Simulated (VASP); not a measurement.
**NbRu: equation of state with PBE**

Crystal: NbRu.

```
Ru Nb
1.0
     3.18400    0.00000    0.00000
     0.00000    3.18400    0.00000
     0.00000    0.00000    3.18400
Ru Nb
1 1
Direct
  0.50000 0.50000 0.50000
  0.00000 0.00000 0.00000
```

```
Program             : VASP 6.6.1
Task                : equation of state
Functional          : PBE
Potentials or basis : VASP PAW PBE potentials, release 64 (Ru_pv, Nb_sv)
Cutoff              : 520 eV
k mesh              : 8 × 8 × 8
Occupations         : fermi-dirac, width 0.05 eV
Spin                : no spin polarisation
```

- Equilibrium volume: 15.98 Å³/atom
- Bulk modulus: 232 GPa
- Pressure derivative of the bulk modulus: 4.3

Energy against volume, from the lowest point:
| volume (Å³/atom) | energy (meV/atom) |
| --- | --- |
| 15.171 | 31.55 |
| 15.494 | 10.30 |
| 15.817 | 0.15 |
| 16.139 | 0.00 |
| 16.462 | 8.81 |
| 16.785 | 25.68 |
| 17.108 | 49.77 |

All runs of the series together: 54 s on 1 thread of Intel(R) Xeon(R) 6975P-C (Granite Rapids), on a shared host.
